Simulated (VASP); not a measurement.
**GdN (rock salt): computed properties**

Computed with PBEsol GGA, VASP's PBE PAW potentials (set 64) (plane waves; VASP).

```yaml
space_group: Fm-3m (225)
cell: a = b = c = 4.925 Å, α = β = γ = 90.00°
volume_per_atom: 14.94 Å^3/atom
band gap (over mesh and band path): none (metal, semimetal or under 0.01 eV)
hill_bulk_modulus: 169 GPa
hill_shear_modulus: 1230 kbar
Poisson's ratio: 0.207
band_gap_with_spin_orbit_coupling: none (metallic)
density: 9.52 g/cm³
C11: 352 GPa
C12: 78.0 GPa
C44: 115 GPa
```

```
CELL_PARAMETERS angstrom
      0.00000     2.46271     2.46271
      2.46271     0.00000     2.46271
      2.46271     2.46271     0.00000
ATOMIC_POSITIONS crystal
  Gd 0.00000 0.00000 0.00000
  N  0.50000 0.50000 0.50000
```

Measured: a 4.974 Å (computed value off by -1.0 %), as given by F. Natali et al., Progress in Materials Science (2013), arXiv:1208.2410. The calculation is for a static lattice, while the measured a holds thermal and zero-point effects, which are part of the difference. The 4f electrons are frozen in the core of the lanthanide potential, so 4f levels, which can set the real gap, and their magnetism are missing. Finite-difference elastic constants of metals are sensitive to mesh and smearing; shear constants can be off by tens of GPa.

The compound is GdN in the rock salt structure. It was relaxed first. Symmetry was kept. The three optical modes at Γ come out imaginary (about 48i cm⁻¹), so at this level, with the 4f electrons in the core and no magnetism, the cell is a saddle point and not a minimum. Real GdN has the rock salt structure.
